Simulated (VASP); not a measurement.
# LaS (Fm-3m) in VASP: notebook, part 2 of 2

VASP 6.6.1. Earlier steps stand in the parts before.

## (3) Single point, PBEsol

This run uses another cell than the first one, of 18.59 Å³/atom.

INCAR

```
PREC = Accurate
ENCUT = 500
EDIFF = 1E-6
ISMEAR = 0
SIGMA = 0.1
LREAL = F
LASPH = T
NELM = 200
ALGO = Normal
ISIF = 2
LWAVE = F
LCHARG = F
GGA = PS
NBANDS = 16
GGA_COMPAT = F
LMAXMIX = 6
```

KPOINTS

```
regular mesh
0
Gamma
  14 14 14
```

POSCAR

```
LaS
1.0
    0.0000000000      2.6492981008      2.6492981008
    2.6492981008      0.0000000000      2.6492981008
    2.6492981008      2.6492981008      0.0000000000
La S
1 1
Direct
    0.0000000000      0.0000000000      0.0000000000
    0.5000000000      0.5000000000      0.5000000000
```

Potentials or basis: VASP PAW PBE potentials, release 64 (La, S).

Started as:

```bash
> cat potpaw_PBE.64/La/POTCAR potpaw_PBE.64/S/POTCAR > POTCAR
> mpirun -np 1 vasp_std > vasp.out
```

OUTCAR:

```text
PREC = Accurate
   ENCUT = 500
   EDIFF = 1E-6
   ISMEAR = 0
   LREAL = F
   LASPH = T
   NELM = 200
   ISIF = 2
   GGA = PS

 ion  position               nearest neighbor table
   1  0.000  0.000  0.000-   2 2.65   2 2.65   2 2.65   2 2.65   2 2.65   2 2.65
   2  0.500  0.500  0.500-   1 2.65   1 2.65   1 2.65   1 2.65   1 2.65   1 2.65

  LATTYP: Found a face centered cubic cell.
 ALAT       =     5.2985962016

  Lattice vectors:

 A1 = (   0.0000000000,   2.6492981008,   2.6492981008)
 A2 = (   2.6492981008,   0.0000000000,   2.6492981008)
 A3 = (   2.6492981008,   2.6492981008,   0.0000000000)

Analysis of symmetry for initial positions (statically):
=====================================================================
 Subroutine PRICEL returns:
 Original cell was already a primitive cell.

 Routine SETGRP: Setting up the symmetry group for a
 face centered cubic supercell.

 Subroutine GETGRP returns: Found 48 space group operations
 (whereof 48 operations were pure point group operations)
 out of a pool of 48 trial point group operations.

The static configuration has the point symmetry O_h .

Analysis of symmetry for dynamics (positions and initial velocities):
=====================================================================
 Subroutine PRICEL returns:
 Original cell was already a primitive cell.

 Routine SETGRP: Setting up the symmetry group for a
 face centered cubic supercell.

 Subroutine GETGRP returns: Found 48 space group operations
 (whereof 48 operations were pure point group operations)
 out of a pool of 48 trial point group operations.

The dynamic configuration has the point symmetry O_h .

 Subroutine INISYM returns: Found 48 space group operations
 (whereof 48 operations are pure point group operations),
 and found     1 'primitive' translations

----------------------------------------------------------------------------------------

                                     Primitive cell

  volume of cell :      37.1897

  direct lattice vectors                    reciprocal lattice vectors
     0.000000000  2.649298101  2.649298101    -0.188729234  0.188729234  0.188729234
     2.649298101  0.000000000  2.649298101     0.188729234 -0.188729234  0.188729234
     2.649298101  2.649298101  0.000000000     0.188729234  0.188729234 -0.188729234

  length of vectors
     3.746673305  3.746673305  3.746673305     0.326888621  0.326888621  0.326888621

  position of ions in fractional coordinates (direct lattice)
     0.000000000  0.000000000  0.000000000
     0.500000000  0.500000000  0.500000000

  ion indices of the primitive-cell ions
   primitive index   ion index
                 1           1
                 2           2

----------------------------------------------------------------------------------------

 KPOINTS: regular mesh

Automatic generation of k-mesh.
 Grid dimensions read from file:
 generate k-points for:   14   14   14

 Generating k-lattice:

  Cartesian coordinates                     Fractional coordinates (reciprocal lattice)
    -0.013480660  0.013480660  0.013480660     0.071428571  0.000000000  0.000000000
     0.013480660 -0.013480660  0.013480660     0.000000000  0.071428571  0.000000000
     0.013480660  0.013480660 -0.013480660     0.000000000  0.000000000  0.071428571

  Length of vectors
     0.023349187  0.023349187  0.023349187

  Shift w.r.t. Gamma in fractional coordinates (k-lattice)
     0.000000000  0.000000000  0.000000000

 Subroutine IBZKPT returns following result:
 ===========================================

 Found    104 irreducible k-points:

 Following reciprocal coordinates:
            Coordinates               Weight
  0.000000  0.000000  0.000000      1.000000
  0.071429  0.000000  0.000000      8.000000
  0.142857  0.000000  0.000000      8.000000
  0.214286  0.000000  0.000000      8.000000
  0.285714  0.000000  0.000000      8.000000
  0.357143  0.000000  0.000000      8.000000
[... 16 lines left out ...]
  0.214286  0.142857  0.000000     24.000000
  0.285714  0.142857  0.000000     24.000000
 [... further k-points ...]
   k-points           NKPTS =    104   k-points in BZ     NKDIM =    104   number of bands    NBANDS=     16
   number of dos      NEDOS =    301   number of ions     NIONS =      2
   total plane-waves  NPLWV =  21952
   dimension x,y,z NGX =    28 NGY =   28 NGZ =   28
   dimension x,y,z NGXF=    56 NGYF=   56 NGZF=   56
   ions per type =               1   1
   NGX,Y,Z   is equivalent  to a cutoff of  12.42, 12.42, 12.42 a.u.
   NGXF,Y,Z  is equivalent  to a cutoff of  24.85, 24.85, 24.85 a.u.
 SYSTEM =  unknown system
   PREC   = accura    normal or accurate (medium, high low for compatibility)
   ISTART =      0    job   : 0-new  1-cont  2-samecut
   ICHARG =      2    charge: 1-file 2-atom 10-const
   ISPIN  =      1    spin polarized calculation?
   LNONCOLLINEAR =      F non collinear calculations
   LSORBIT =      F    spin-orbit coupling
   LASPH  =      T    aspherical Exc in radial PAW
   ENCUT  =  500.0 eV  36.75 Ry    6.06 a.u.   6.83  6.83  6.83*2*pi/ulx,y,z
   NELM   =    200;   NELMIN=  2; NELMDL= -5     # of ELM steps
   EDIFF  = 0.1E-05   stopping-criterion for ELM
   LREAL  =      F    real-space projection
   EDIFFG = 0.1E-04   stopping-criterion for IOM
   NSW    =      0    number of steps for IOM
   IBRION =     -1    ionic relax: 0-MD 1-quasi-New 2-CG
   NFREE  =      0    steps in history (QN), initial steepest desc. (CG)
   ISIF   =      2    stress and relaxation
   ISYM   =      2    0-nonsym 1-usesym 2-fastsym
   POTIM  = 0.5000    time-step for ionic-motion
   TEBEG  =    0.0;   TEEND  =   0.0 temperature during run
   PSTRESS=    0.0 pullay stress
   NELECT =      17.0000    total number of electrons
   NUPDOWN=      -1.0000    fix difference up-down
   EMIN   =  10.00;   EMAX   =-10.00  energy-range for DOS
   EFERMI =   0.00;   METHOD = LEGACY
   ISMEAR =     0;   SIGMA  =   0.10  broadening in eV -4-tet -1-fermi 0-gaus
   EFERMI_NEDOS =   21; number of points for ismear=-14 and -15
   IALGO  =     38    algorithm
   IMIX   =      4    mixing-type and parameters
     AMIX     =   0.40;   BMIX     =  1.00
     AMIX_MAG =   1.60;   BMIX_MAG =  1.00
  volume/ion in A,a.u.               =      18.59       125.48
  Fermi-wavevector in a.u.,A,eV,Ry     =   1.261102  2.383138 21.638419  1.590379
  Thomas-Fermi vector in A             =   2.394578
   LORBIT       =      0    0 simple, 1 ext, 2 COOP (PROOUT), +10 PAW based schemes
   GGA     = PS    functional components
   LHFCALC =     F    Hartree Fock is set to
   AEXX    =    0.0000 exact exchange contribution
   IVDW    =     0    specifies the selected vdW correction
   LEPSILON=     F    determine dielectric tensor
   LRPA    =     F    only Hartree local field effects (RPA)
 non-spin polarized calculation
 Gauss-broadening in eV      SIGMA  =   0.10
  energy-cutoff  :      500.00
  volume of cell :       37.19
 maximum number of plane-waves:       960
   NGX = 13   NGY = 13   NGZ = 13

 number of electron      17.0000000 magnetization

 Free energy of the ion-electron system (eV)
  ---------------------------------------------------
  ext. energy  EPLUGINS =         0.00000000
  ---------------------------------------------------
  free energy    TOTEN  =       -12.91896583 eV

  energy without entropy =      -12.91435096  energy(sigma->0) =      -12.91665840

 E-fermi :  11.9109     XC(G=0): -11.6266

 val. band max:       11.8980419501   @ k =   0.5000   0.2143   0.0000
 cond. band min:      11.9188489825   @ k =  -0.1429   0.0714   0.0000
 fundamental gap:      0.0208070324
 Fermi energy:        11.9108768365

 k-point     1 :       0.0000    0.0000    0.0000
  band No.  band energies     occupation
      1     -20.1029      2.00000
      2      -3.3729      2.00000
      3      -3.3729      2.00000
      4      -3.3729      2.00000
      5      -2.0240      2.00000
      6       8.9345      2.00000
[... 8 lines left out ...]
     15      15.7866      0.00000
     16      15.7866      0.00000
[... 419 lines left out ...]
 k-point    24 :       0.2857    0.1429    0.0000
  band No.  band energies     occupation
      1     -19.9198      2.00000
      2      -5.3420      2.00000
      3      -3.6443      2.00000
      4      -3.5919      2.00000
      5      -0.1134      2.00000
      6       6.6107      2.00000
[... 8 lines left out ...]
     15      15.7539      0.00000
     16      16.0215      0.00000

 [... further k-points ...]

------------------------ aborting loop because EDIFF is reached ----------------------------------------

  FORCE on cell =-STRESS in cart. coord.  units (eV):
  Direction    XX          YY          ZZ          XY          YZ          ZX
  --------------------------------------------------------------------------------------
  -------------------------------------------------------------------------------------
  Total       10.3885873     10.3885873     10.3885873      0.0000000     -0.0000000      0.0000000
  in kB      447.5531251    447.5531251    447.5531251      0.0000000     -0.0000000      0.0000000
  external PRESSURE =     447.5531251 kB  Pullay stress =       0.0000000 kB

 VOLUME and BASIS-vectors are now :
 -----------------------------------------------------------------------------
  energy-cutoff  :      500.00
  volume of cell :       37.19
      direct lattice vectors                 reciprocal lattice vectors
     0.000000000  2.649298101  2.649298101    -0.188729234  0.188729234  0.188729234
     2.649298101  0.000000000  2.649298101     0.188729234 -0.188729234  0.188729234
     2.649298101  2.649298101  0.000000000     0.188729234  0.188729234 -0.188729234

 POSITION                                       TOTAL-FORCE (eV/Angst)
 -----------------------------------------------------------------------------------
      0.00000      0.00000      0.00000        -0.000000     -0.000000     -0.000000
      2.64930      2.64930      2.64930         0.000000      0.000000      0.000000
 -----------------------------------------------------------------------------------
    total drift:                                0.000000      0.000000      0.000000

  FREE ENERGIE OF THE ION-ELECTRON SYSTEM (eV)
  ---------------------------------------------------
  free  energy   TOTEN  =       -12.9189658301 eV

  energy  without entropy=      -12.9143509618  energy(sigma->0) =      -12.91665840
```

OSZICAR:

```text
N       E                     dE             d eps       ncg     rms          rms(c)
DAV:   1     0.124560305384E+03    0.12456E+03   -0.59659E+03  3528   0.146E+03
DAV:   2     0.638779218110E+00   -0.12392E+03   -0.10615E+03  4032   0.220E+02
DAV:   3    -0.123954633573E+02   -0.13034E+02   -0.12230E+02  4952   0.907E+01
DAV:   4    -0.131131374637E+02   -0.71767E+00   -0.71517E+00  5544   0.189E+01
DAV:   5    -0.131330096099E+02   -0.19872E-01   -0.19864E-01  4704   0.267E+00    0.906E+00
DAV:   6    -0.129543472753E+02    0.17866E+00   -0.32629E-01  4824   0.285E+00    0.577E+00
DAV:   7    -0.129201168696E+02    0.34230E-01   -0.12543E-01  5552   0.230E+00    0.173E+00
DAV:   8    -0.129189619682E+02    0.11549E-02   -0.20694E-02  5776   0.117E+00    0.191E-01
DAV:   9    -0.129187585994E+02    0.20337E-03   -0.26296E-03  5520   0.530E-01    0.708E-02
DAV:  10    -0.129188538648E+02   -0.95265E-04   -0.49167E-04  4936   0.169E-01    0.382E-02
DAV:  11    -0.129189298720E+02   -0.76007E-04   -0.38757E-04  5952   0.139E-01    0.372E-02
DAV:  12    -0.129189577944E+02   -0.27922E-04   -0.11482E-04  4784   0.744E-02    0.226E-02
DAV:  13    -0.129189622313E+02   -0.44369E-05   -0.31684E-05  6192   0.357E-02    0.121E-02
DAV:  14    -0.129189656050E+02   -0.33737E-05   -0.22805E-05  4664   0.334E-02    0.854E-03
DAV:  15    -0.129189658301E+02   -0.22512E-06   -0.29159E-06  4312   0.114E-02
   1 F= -.12918966E+02 E0= -.12916658E+02  d E =-.461487E-02
```

stdout:

```text
POSCAR found type information on POSCAR LaS
 POSCAR found :  2 types and       2 ions
 scaLAPACK will be used
 -----------------------------------------------------------------------------
|                                                                             |
|                                                                             |
|     You enforced a specific xc type in the INCAR file but a different       |
|     I HOPE YOU KNOW WHAT YOU ARE DOING!                                     |
|                                                                             |
 -----------------------------------------------------------------------------

 LDA part: xc-table for (Slater+PW92), standard interpolation
 POSCAR, INCAR and KPOINTS ok, starting setup
 FFT: planning ... GRIDC
 FFT: planning ... GRID_SOFT
 FFT: planning ... GRID
 WAVECAR not read
 entering main loop
```

Run time: 60 s. Hardware: 1 thread of Intel Xeon 8481C, shared host; peak memory 0.22 GiB.

Results:

```yaml
Free_energy: -12.9190 eV
Pressure: 44.8 GPa
Band_gap_on_the_k_mesh: zero (an odd number of electrons rules out a gap without spin polarisation)
```

Levels at points of the mesh, in eV from the Fermi level:
| k point | band 4 | band 5 | band 6 | band 7 | band 8 | band 9 | band 10 | band 11 | band 12 | band 13 |
| --- | --- | --- | --- | --- | --- | --- | --- | --- | --- | --- |
| (0.00, 0.00, 0.00) | -15.28 | -13.93 | -2.98 | -2.98 | -2.98 | 0.12 | 0.12 | 0.12 | 1.53 | 1.53 |
| (0.50, 0.00, 0.00) | -15.41 | -10.60 | -6.25 | -5.33 | -5.33 | 2.01 | 2.67 | 2.67 | 3.48 | 3.48 |
| (0.50, 0.50, 0.00) | -16.05 | -14.28 | -2.68 | -2.47 | -2.47 | -2.10 | 3.14 | 3.15 | 3.42 | 3.42 |

Caveat: the cell stands under pressure; the PAW data sets were made with another functional, which shifts forces and pressure a little; spin-orbit coupling is left out, which moves the levels of the heavy elements; an odd number of electrons without spin polarisation forces a metal; a magnetic or distorted state may lie lower.

## (4) Single point, PBEsol

This run uses another cell than the first one, of 19.83 Å³/atom.

INCAR

```
SYSTEM = LaS
  PREC = Accurate
  ENCUT = 500
  EDIFF = 1E-6
  ISMEAR = 0
  SIGMA = 0.1
  LREAL = .False.
  LASPH = .True.
  NELM = 200
  ALGO = Normal
  ISIF = 2
  LWAVE = .False.
  LCHARG = .True.
  GGA = PS
  LELF = .True.
  LVHAR = .True.
  NBANDS = 16
  GGA_COMPAT = .False.
  LMAXMIX = 6
```

KPOINTS

```
regular mesh
0
Gamma
  14 14 14
  0 0 0
```

POSCAR

```
LaS
1.0
    0.0000000000      2.7066635943      2.7066635943
    2.7066635943      0.0000000000      2.7066635943
    2.7066635943      2.7066635943      0.0000000000
La S
1 1
Direct
    0.0000000000      0.0000000000      0.0000000000
    0.5000000000      0.5000000000      0.5000000000
```

Potentials or basis: VASP PAW PBE potentials, release 64 (La, S).

Started as:

```bash
> cat potpaw_PBE.64/La/POTCAR potpaw_PBE.64/S/POTCAR > POTCAR
> mpirun -np 1 vasp_std > vasp.out
```

OUTCAR:

```text
SYSTEM = LaS
   PREC = Accurate
   ENCUT = 500
   EDIFF = 1E-6
   ISMEAR = 0
   LREAL = .False.
   LASPH = .True.
   NELM = 200
   ISIF = 2
   GGA = PS

 ion  position               nearest neighbor table
   1  0.000  0.000  0.000-   2 2.71   2 2.71   2 2.71   2 2.71   2 2.71   2 2.71
   2  0.500  0.500  0.500-   1 2.71   1 2.71   1 2.71   1 2.71   1 2.71   1 2.71

  LATTYP: Found a face centered cubic cell.
 ALAT       =     5.4133271886

  Lattice vectors:

 A1 = (   0.0000000000,   2.7066635943,   2.7066635943)
 A2 = (   2.7066635943,   0.0000000000,   2.7066635943)
[... 642 lines left out ...]

  FORCE on cell =-STRESS in cart. coord.  units (eV):
  Direction    XX          YY          ZZ          XY          YZ          ZX
  --------------------------------------------------------------------------------------
  -------------------------------------------------------------------------------------
  Total        7.3729131      7.3729131      7.3729131      0.0000000      0.0000000      0.0000000
  in kB      297.8632033    297.8632033    297.8632033      0.0000000      0.0000000      0.0000000
  external PRESSURE =     297.8632033 kB  Pullay stress =       0.0000000 kB

 VOLUME and BASIS-vectors are now :
 -----------------------------------------------------------------------------
  energy-cutoff  :      500.00
  volume of cell :       39.66
      direct lattice vectors                 reciprocal lattice vectors
     0.000000000  2.706663594  2.706663594    -0.184729274  0.184729274  0.184729274
     2.706663594  0.000000000  2.706663594     0.184729274 -0.184729274  0.184729274
     2.706663594  2.706663594  0.000000000     0.184729274  0.184729274 -0.184729274

 POSITION                                       TOTAL-FORCE (eV/Angst)
 -----------------------------------------------------------------------------------
      0.00000      0.00000      0.00000         0.000000     -0.000000      0.000000
      2.70666      2.70666      2.70666        -0.000000      0.000000     -0.000000
 -----------------------------------------------------------------------------------
    total drift:                                0.000000      0.000000      0.000000

  FREE ENERGIE OF THE ION-ELECTRON SYSTEM (eV)
  ---------------------------------------------------
  free  energy   TOTEN  =       -13.4886310767 eV

  energy  without entropy=      -13.4838148877  energy(sigma->0) =      -13.48622298
```

stdout:

```text
POSCAR found type information on POSCAR LaS
 POSCAR found :  2 types and       2 ions
 scaLAPACK will be used
 -----------------------------------------------------------------------------
|                                                                             |
|                                                                             |
|     You enforced a specific xc type in the INCAR file but a different       |
|     I HOPE YOU KNOW WHAT YOU ARE DOING!                                     |
|                                                                             |
 -----------------------------------------------------------------------------

 LDA part: xc-table for (Slater+PW92), standard interpolation
 POSCAR, INCAR and KPOINTS ok, starting setup
 FFT: planning ... GRIDC
 FFT: planning ... GRID_SOFT
 FFT: planning ... GRID
 WAVECAR not read
 entering main loop
```

Run time: 94 s. Hardware: 1 thread of Intel Xeon 8481C, shared host; peak memory 0.22 GiB.

Results:

* Free energy: -13.4886 eV
* Pressure: 29.8 GPa
* Band gap on the k mesh: zero (an odd number of electrons rules out a gap without spin polarisation)

Caveat: the cell stands under pressure; the PAW data sets were made with another functional, which shifts forces and pressure a little; spin-orbit coupling is left out, which moves the levels of the heavy elements; an odd number of electrons without spin polarisation forces a metal; a magnetic or distorted state may lie lower.

## (5) Summary

| cell | gap on the mesh (eV) | pressure (GPa) |
| --- | --- | --- |
| a = 4.012 Å, angles 60.0°, 2 atoms | none | 7.0 |
| a = 3.747 Å, angles 60.0°, 2 atoms | none | 44.8 |
| a = 3.828 Å, angles 60.0°, 2 atoms | none | 29.8 |

Alike in all rows: task single point; level PBEsol; potentials or basis VASP PAW PBE potentials, release 64 (La, S); no spin polarisation; k mesh 14 × 14 × 14; cutoff (eV) 500; smearing gaussian 0.1 eV.

Caveats: the cell stands under pressure; the PAW data sets were made with another functional, which shifts forces and pressure a little; spin-orbit coupling is left out, which moves the levels of the heavy elements; an odd number of electrons without spin polarisation forces a metal; a magnetic or distorted state may lie lower.

Absolute energies hang on the potentials; compare differences alone.

The gap in the log of VASP goes by the Fermi energy; the results here count the filled bands.